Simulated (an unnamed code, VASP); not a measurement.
**Cross-check of CuAs2O4 (Trippkeite) between VASP and the unnamed code**

Wanted: the spread between two codes on one cell, functional and k mesh. The cell is taken from a series of runs on this material, whose earlier steps may have relaxed, scaled, displaced or heated it; both programs get it as it stands.

Method: plane waves, with VASP 6.6.1 beside it; PBEsol, DFT+U, in the unnamed code.

**1. The starting structure**

The structure is tetragonal, space group P4_2/mbc (No. 135). Conventional cell: a = 8.592 Å, b = 8.592 Å, c = 5.573 Å, α = 90.00°, β = 90.00°, γ = 90.00°. Nearest to Cu lie 6 O at 1.95 to 2.47 Å. Nearest to As lie 3 O at 1.76 to 1.81 Å. Nearest to O lie 2 As at 1.81 Å and 1 Cu at 2.47 Å. O has 1 As at 1.76 Å and 2 Cu at 1.95 Å nearest. Farther neighbours and most contacts between anions are not listed.

**2. The unnamed code: single point, PBEsol, DFT+U**

The unnamed code runs on its default PAW (the set named soft_2) files.

A single point takes one fixed geometry, so differences don't come from the geometry; what else differs is listed under the comparison.

The input, input.yaml:

```yaml
crystal:
  lattice:
    - [8.592, 0.0, 0.0]
    - [0.0, 8.592, 0.0]
    - [0.0, 0.0, 5.573]
  atoms:
    - { symbol: Cu, position: [0.0, 0.5, 0.25], spin: 1.0 }
    - { symbol: Cu, position: [0.5, 0.0, 0.75], spin: 1.0 }
    - { symbol: Cu, position: [0.0, 0.5, 0.75], spin: 1.0 }
    - { symbol: Cu, position: [0.5, 0.0, 0.25], spin: -1.0 }
    - { symbol: As, position: [0.2008, 0.1613, 0.0] }
    - { symbol: As, position: [0.8387, 0.2008, 0.5] }
    - { symbol: As, position: [0.7992, 0.8387, 0.0] }
    - { symbol: As, position: [0.1613, 0.7992, 0.5] }
    - { symbol: As, position: [0.7008, 0.3387, 0.0] }
    - { symbol: As, position: [0.3387, 0.2992, 0.5] }
    - { symbol: As, position: [0.2992, 0.6613, 0.0] }
    - { symbol: As, position: [0.6613, 0.7008, 0.5] }
    - { symbol: O, position: [0.7034, 0.2034, 0.25] }
    - { symbol: O, position: [0.7966, 0.7034, 0.75] }
    - { symbol: O, position: [0.2966, 0.7966, 0.25] }
    - { symbol: O, position: [0.2034, 0.2966, 0.75] }
    - { symbol: O, position: [0.2966, 0.7966, 0.75] }
    - { symbol: O, position: [0.2034, 0.2966, 0.25] }
    - { symbol: O, position: [0.7034, 0.2034, 0.75] }
    - { symbol: O, position: [0.7966, 0.7034, 0.25] }
    - { symbol: O, position: [0.0971, 0.6246, 0.0] }
    - { symbol: O, position: [0.3754, 0.0971, 0.5] }
    - { symbol: O, position: [0.9029, 0.3754, 0.0] }
    - { symbol: O, position: [0.6246, 0.9029, 0.5] }
    - { symbol: O, position: [0.5971, 0.8754, 0.0] }
    - { symbol: O, position: [0.8754, 0.4029, 0.5] }
    - { symbol: O, position: [0.4029, 0.1246, 0.0] }
    - { symbol: O, position: [0.1246, 0.5971, 0.5] }
magnetization:
  spin_polarized: true
kpoints:
  mp_grid: { grid: [4, 4, 6] }
hamiltonian:
  xc: pbesol
  hubbard:
    occupation_matrices:
      a0_more:
        matrix:
          - [0.9956, 0.0, 0.0, 0.0, -0.0033]
          - [0.0, 0.9947, -0.0024, 0.0, 0.0]
          - [0.0, -0.0024, 0.9947, 0.0, 0.0]
          - [0.0, 0.0, 0.0, 0.9976, 0.0]
          - [-0.0033, 0.0, 0.0, 0.0, 0.9923]
      a0_less:
        matrix:
          - [0.9953, 0.0, 0.0, 0.0, -0.004]
          - [0.0, 0.6814, -0.3158, 0.0, 0.0]
          - [0.0, -0.3158, 0.6814, 0.0, 0.0]
          - [0.0, 0.0, 0.0, 0.9978, 0.0]
          - [-0.004, 0.0, 0.0, 0.0, 0.9912]
      a1_more:
        matrix:
          - [0.9956, 0.0, 0.0, 0.0, 0.0033]
          - [0.0, 0.9947, 0.0024, 0.0, 0.0]
          - [0.0, 0.0024, 0.9947, 0.0, 0.0]
          - [0.0, 0.0, 0.0, 0.9976, 0.0]
          - [0.0033, 0.0, 0.0, 0.0, 0.9923]
      a1_less:
        matrix:
          - [0.9953, 0.0, 0.0, 0.0, 0.004]
          - [0.0, 0.6814, 0.3158, 0.0, 0.0]
          - [0.0, 0.3158, 0.6814, 0.0, 0.0]
          - [0.0, 0.0, 0.0, 0.9978, 0.0]
          - [0.004, 0.0, 0.0, 0.0, 0.9912]
      a2_more:
        matrix:
          - [0.9956, 0.0, 0.0, 0.0, -0.0033]
          - [0.0, 0.9947, -0.0024, 0.0, 0.0]
          - [0.0, -0.0024, 0.9947, 0.0, 0.0]
          - [0.0, 0.0, 0.0, 0.9976, 0.0]
          - [-0.0033, 0.0, 0.0, 0.0, 0.9923]
      a2_less:
        matrix:
          - [0.9953, 0.0, 0.0, 0.0, -0.004]
          - [0.0, 0.6814, -0.3158, 0.0, 0.0]
          - [0.0, -0.3158, 0.6814, 0.0, 0.0]
          - [0.0, 0.0, 0.0, 0.9978, 0.0]
          - [-0.004, 0.0, 0.0, 0.0, 0.9912]
      a3_more:
        matrix:
          - [0.9956, 0.0, 0.0, 0.0, 0.0033]
          - [0.0, 0.9947, 0.0024, 0.0, 0.0]
          - [0.0, 0.0024, 0.9947, 0.0, 0.0]
          - [0.0, 0.0, 0.0, 0.9976, 0.0]
          - [0.0033, 0.0, 0.0, 0.0, 0.9923]
      a3_less:
        matrix:
          - [0.9953, 0.0, 0.0, 0.0, 0.004]
          - [0.0, 0.6814, 0.3158, 0.0, 0.0]
          - [0.0, 0.3158, 0.6814, 0.0, 0.0]
          - [0.0, 0.0, 0.0, 0.9978, 0.0]
          - [0.004, 0.0, 0.0, 0.0, 0.9912]
    sites:
      - { site: 0, l: d, u_eff: 6.0, starting_ns: [{ spin: up, occupation_matrix: a0_more }, { spin: down, occupation_matrix: a0_less }] }
      - { site: 1, l: d, u_eff: 6.0, starting_ns: [{ spin: up, occupation_matrix: a1_more }, { spin: down, occupation_matrix: a1_less }] }
      - { site: 2, l: d, u_eff: 6.0, starting_ns: [{ spin: up, occupation_matrix: a2_more }, { spin: down, occupation_matrix: a2_less }] }
      - { site: 3, l: d, u_eff: 6.0, starting_ns: [{ spin: up, occupation_matrix: a3_less }, { spin: down, occupation_matrix: a3_more }] }
scf:
  occupations: { method: fermi_dirac, width: 0.02 }
  lower_state_search: "off"
checkpoint:
  write: ground.run
  compress: false
  write_wavefunctions: false
  write_every: 100000
```

Launch:

```
$ dft run input.yaml --threads 32 --pin off --max-ram 143360MiB --backend cuda --events-out ev --progress --plain --runs-dir out
```

Numbers of over 12 decimals in the logs are rounded to 6 here.

The log of the run:

```text
Cu: projections on atomic orbitals take those of the free atom [Ne] 3s2 3p6 3d10 4s1, of charge +0.00 (hamiltonian.pseudopotentials.projection_atoms); the dataset's partial waves leave at most 2.0e-6 of an orbital's norm unspanned inside its sphere
As: projections on atomic orbitals take those of the free atom [Ar] 3d10 4s2 4p3, of charge +0.00 (hamiltonian.pseudopotentials.projection_atoms); the dataset's partial waves leave at most 1.7e-6 of an orbital's norm unspanned inside its sphere
O: projections on atomic orbitals take those of the free atom [He] 2s2 2p4, of charge +0.00 (hamiltonian.pseudopotentials.projection_atoms); the dataset's partial waves leave at most 1.9e-8 of an orbital's norm unspanned inside its sphere
Engine: dft, aarch64-unknown-linux-gnu
Pseudopotentials: kind: paw
Pseudopotential: Cu, paw, valence charge 19, recommended cutoff 420 eV (normal), Cu.paw
Pseudopotential: As, paw, valence charge 15, recommended cutoff 420 eV (normal), As.paw
Pseudopotential: O, paw, valence charge 6, recommended cutoff 420 eV (normal), O.paw
Functional definition: PBEsol
  exchange = pbesol_x
  correlation = pbesol_c
concurrent solve slots: 28 of 32 are kept, ahead of what memory takes: no pass of the eigensolver takes more rounds on 28
[...]
Crystal: 28 atoms, lattice volume = 411.413 Å³
Basis set: ecut = 420 eV, 8043 PW (Γ)
Bands: 178, of which v1, the nominal top of the filled ones, is band 146 counted from 1 (145 counted from 0)
Symmetry: 4 space group operations
Space group: C222 (ITA 21), of the structure as read, at distance tolerance 7.4e-5 Å
Magnetic group: BNS 21.38 (UNI 136), of the structure as read, at distance tolerance 7.4e-5 Å
k-points: 28 of 96 (time reversal used)
Non-local potential: Cu, projectors of the file, l = 0: 3, l = 1: 2, l = 2: 3, l = 3: 1
Non-local potential: As, projectors of the file, l = 0: 2, l = 1: 2, l = 2: 3, l = 3: 1
Non-local potential: O, projectors of the file, l = 0: 2, l = 1: 2, l = 2: 1
PAW form: soft (Blöchl's): semilocal exchange-correlation on the pseudo side does not see the compensation charge
PAW frozen core: Cu, regenerated for the run's functional, and the local potential with it (the file was generated under x = pbe(κ = 0.804, μ = 0.219515), c = pbe(β = 0.066725))
PAW frozen core: As, regenerated for the run's functional, and the local potential with it (the file was generated under x = pbe(κ = 0.804, μ = 0.219515), c = pbe(β = 0.066725))
PAW frozen core: O, regenerated for the run's functional, and the local potential with it (the file was generated under x = pbe(κ = 0.804, μ = 0.219515), c = pbe(β = 0.066725))
PAW one-centre angular grid: Cu, 590 points (default); XC on 64 Gauss nodes
PAW one-centre angular grid: As, 590 points (default); XC on 64 Gauss nodes
PAW one-centre angular grid: O, 110 points (default); XC on 64 Gauss nodes
Initial density: superposition of atomic densities (chi_scale 0.1, normalization cell, long waves kept (reshape's long-wave potential 0.06 eV rms))
Starting moments: Σ|m| = 4 μB on 4 of 28 sites
Initial wavefunctions: pseudopotential atomic-orbital guess
[...]
Functional: x = pbesol(κ = 0.804, μ = 0.123457), c = pbesol(β = 0.046)
SCF iter   1: F=—  HF=-73818.353108 eV  |F-HF|=—  |Δ(HF+E_count)|=         —  Δρ=3.99e-2 (↑3.37e-2 ↓3.99e-2)  dr2=1.22e1  dr2_m=1.62e0  M=2.000 μB ∫|m|=3.688 μB  β_m=0.30  ethr=3.10e-3  ⟨swp⟩=6.0  Hψ=33887  notcnv=0  defer=368
preconditioner: auto → Resta (q_TF=auto, 2.577 Å⁻¹)  ε∞=4.4  [insulator: Δε(μ)=0.344 eV  Ē_g=13.312 eV  σ=0.020 eV  W_gap=1.00  n_scr=128 (ndim 8)  ℏωp=24.6 eV  f_vac=0.141  D(μ)=0.00/eV (n_scr^D=0)  ε∞_Penn≈4.4]
spin=Collinear: Resta preconditioning applied to the charge; magnetization (m = ρ↑ − ρ↓) channel mixes plain (no charge-response kernel on spin).
SCF iter   2: F=—  HF=-73816.876934 eV  |F-HF|=—  |Δ(HF+E_count)|=    1.48e0  Δρ=2.57e-2 (↑2.37e-2 ↓2.57e-2)  dr2=4.86e0  dr2_m=5.32e-1  M=2.000 μB ∫|m|=3.833 μB  β_m=0.30  ethr=3.10e-3  ⟨swp⟩=2.0  Hψ=15069  notcnv=0  defer=1296
[...]
SCF iter   8: F=—  HF=-73816.580811 eV  |F-HF|=—  |Δ(HF+E_count)|=   1.27e-2  Δρ=3.94e-4 (↑2.87e-4 ↓3.94e-4)  dr2=9.11e-4  dr2_m=1.20e-4  M=2.000 μB ∫|m|=3.977 μB  β_m=0.30  ethr=1.08e-6  ⟨swp⟩=2.0  Hψ=12421  notcnv=0  defer=1355
Mixer restart at iter 8: flushing history
spin-set hold released at iteration 8 (site moments contracting): the magnetisation degrees of freedom join the quasi-Newton model from the next iteration; the mixer history was flushed
SCF iter   9: F=—  HF=-73816.583036 eV  |F-HF|=—  |Δ(HF+E_count)|=   2.23e-3  Δρ=1.95e-4 (↑1.87e-4 ↓1.95e-4)  dr2=2.87e-4  dr2_m=3.30e-5  M=2.000 μB ∫|m|=3.978 μB  β_m=0.65  ethr=3.12e-7  ⟨swp⟩=2.0  Hψ=14805  notcnv=0  defer=1355
SCF iter  10: F=—  HF=-73816.589838 eV  |F-HF|=—  |Δ(HF+E_count)|=   6.80e-3  Δρ=1.73e-4 (↑1.73e-4 ↓1.60e-4)  dr2=2.03e-4  dr2_m=1.31e-5  M=2.000 μB ∫|m|=3.978 μB  β_m=0.64  ethr=9.84e-8  ⟨swp⟩=3.0  Hψ=16924  notcnv=0  defer=1355
SCF iter  11: F=—  HF=-73816.589005 eV  |F-HF|=—  |Δ(HF+E_count)|=   8.33e-4  Δρ=2.79e-4 (↑1.96e-4 ↓2.79e-4)  dr2=5.02e-4  dr2_m=6.99e-5  M=2.000 μB ∫|m|=3.981 μB  β_m=0.68  ethr=6.95e-8  ⟨swp⟩=2.0  Hψ=17575  notcnv=0  defer=1355
SCF iter  12: F=—  HF=-73816.588954 eV  |F-HF|=—  |Δ(HF+E_count)|=   5.08e-5  Δρ=4.65e-5 (↑4.41e-5 ↓4.65e-5)  dr2=1.82e-5  dr2_m=2.04e-7  M=2.000 μB ∫|m|=3.980 μB  β_m=0.60  ethr=6.95e-8  ⟨swp⟩=2.0  Hψ=16901  notcnv=0  defer=1355
SCF iter  13: F=—  HF=-73816.590021 eV  |F-HF|=—  |Δ(HF+E_count)|=   1.07e-3  Δρ=1.46e-5 (↑1.46e-5 ↓1.39e-5)  dr2=1.30e-6  dr2_m=1.30e-7  M=2.000 μB ∫|m|=3.980 μB  β_m=0.71  ethr=6.24e-9  ⟨swp⟩=2.0  Hψ=17231  notcnv=0  defer=1355
SCF iter  14: F=—  HF=-73816.590023 eV  |F-HF|=—  |Δ(HF+E_count)|=   2.36e-6  Δρ=1.06e-5 (↑9.99e-6 ↓1.06e-5)  dr2=8.09e-7  dr2_m=5.12e-8  M=2.000 μB ∫|m|=3.980 μB  β_m=0.86  ethr=4.46e-10  ⟨swp⟩=2.0  Hψ=16789  notcnv=0  defer=1355
SCF iter  15: F=—  HF=-73816.590024 eV  |F-HF|=—  |Δ(HF+E_count)|=   8.07e-7  Δρ=1.13e-5 (↑7.69e-6 ↓1.13e-5)  dr2=9.03e-7  dr2_m=3.43e-8  M=2.000 μB ∫|m|=3.980 μB  β_m=0.66  ethr=2.77e-10  ⟨swp⟩=2.0  Hψ=16789  notcnv=0  defer=1355
SCF iter  16: F=-73816.590024 eV  HF=-73816.590023 eV  |F-HF|=5.28e-8  |Δ(HF+E_count)|=   2.30e-7  Δρ=2.56e-6 (↑1.49e-6 ↓2.56e-6)  dr2=5.76e-8  dr2_m=3.86e-9  M=2.000 μB ∫|m|=3.980 μB  ethr=3.42e-11  ⟨swp⟩=1.3  Hψ=26906  notcnv=0
SCF 1 converged in 16 iterations: F = -73816.590024 eV  dr2 = 5.76e-8
  greatest PAW one-centre occupation: 1.000 electrons in one spin orbital (limit 2), on the Cu atom at site 2 (counted from 0), in its partial waves of l = 0
SCF converged after 16 iterations
Magnetization: 2.0000 μB (147.0000 up, 145.0000 down)
Absolute magnetization: 3.9396 μB (∫|ρ↑−ρ↓|, with the PAW one-centre terms)
Spin contamination: 0.9955 ħ² per cell (⟨S²⟩ above its minimum at these occupations)
Per-site moments (μB) at R_I (Å): [(0.670411, 0.802339), (0.672811, 0.802339), (0.669116, 0.802339), (-0.671606, 0.802339), (-5.935786066869653e-5, 0.727997), (0.000817689, 0.727997), (-5.935786066844992e-5, 0.727997), (0.000817689, 0.727997), (0.000817689, 0.727997), (-5.935786066853074e-5, 0.727997), (0.000817689, 0.727997), (-5.935786066875512e-5, 0.727997), (0.014206, 0.748553), (-0.010835, 0.748553), (0.014206, 0.748553), (-0.0108 [...]
Free energy (F): -73816.590024 eV
Harris-Foulkes:  -73816.590023 eV  (|F-HF|=5.28e-8)
Internal energy: -73816.590024 eV  (E = F + TS)
E sigma→0 (E₀):  -73816.590024 eV
Fermi energy:    7.075752 eV
--- Per-component energies (eV) ---
  E_band       = -4800.156720
  E_kinetic    = 4798.386274
  E_local      = -50420.195357  (includes V_loc(G=0)·N_el)
  E_nonlocal   = -2981.970256
  E_hartree    = 23500.209872
  E_xc         = -2134.147271
  E_vxc        = -2568.654076  (∫ρ·V_xc dr)
  E_hubbard    = 3.297243  (on-site DFT+U / exact-exchange correction)
  E_vhub       = -105.252047  (the Hubbard potential's part of the band-sum identity)
  E_paw        = -23291.924689  (= ΣΔE_a)
  E_vpaw       = -522.918869  (= ΣTr[D̂ρ^β])
  E_aug_tail   = 0.040691  (compensation charges beyond the density's cutoff)
  E_ewald      = -23299.407376
  E_core_change = 9.120845  (= ΣΔE_core)
  E_smearing   = -0.000000  (= −TS)
  E_closure    = -0.000000  (closes the sum)
  Σ components = -73816.590024   (vs F -73816.590024, Δ=0.00e0)
--- Specified on-site occupations, and those of the state reported ---
  electrons in the specified blocks: 37.2880 specified, 37.2821 found
  site 3 (l=d) ↑: largest change of an orbital's occupation 0.0030; electrons 4.3471 specified, 4.3449 found; spectral distance 0.0031
  site 1 (l=d) ↓: largest change of an orbital's occupation 0.0025; electrons 4.3471 specified, 4.3447 found; spectral distance 0.0025
  site 2 (l=d) ↓: largest change of an orbital's occupation 0.0007; electrons 4.3471 specified, 4.3472 found; spectral distance 0.0008
  site 3 (l=d) ↓: largest change of an orbital's occupation 0.0005; electrons 4.9749 specified, 4.9742 found; spectral distance 0.0005
  site 2 (l=d) ↑: largest change of an orbital's occupation 0.0005; electrons 4.9749 specified, 4.9745 found; spectral distance 0.0005
  site 1 (l=d) ↑: largest change of an orbital's occupation 0.0002; electrons 4.9749 specified, 4.9746 found; spectral distance 0.0002
  site 0 (l=d) ↓: largest change of an orbital's occupation 0.0001; electrons 4.3471 specified, 4.3469 found; spectral distance 0.0001
  site 0 (l=d) ↑: largest change of an orbital's occupation 0.0000; electrons 4.9749 specified, 4.9750 found; spectral distance 0.0000
Occupation matrices written to <dir>
```

It took 3.8 s on 1 × NVIDIA GB200 with 32 threads of Arm Neoverse V2, shared host; peak memory 1.7 GiB.

Reading the cycles: dr2 is the Hartree energy of the density residual (eV), the measure of convergence; HF is the Harris–Foulkes estimate of the energy, which meets the free energy F at convergence.

(Continued in part 2 of 2.)

[Lines on the potential files, build, host, timing and source positions are cut from VASP's logs without a mark.]

[Logs are printed without paths, hosts, clocks, repeated set-up lines and the standing remarks that a program may print on its own settings, such as how far it seeks lower states.]

[Hosts, paths, dates, database ids (printed as entryN), source tags and the programs' standing remarks are cut or masked in the printed files.]

[VASP runs that did not converge can be left out without a line of their own.]
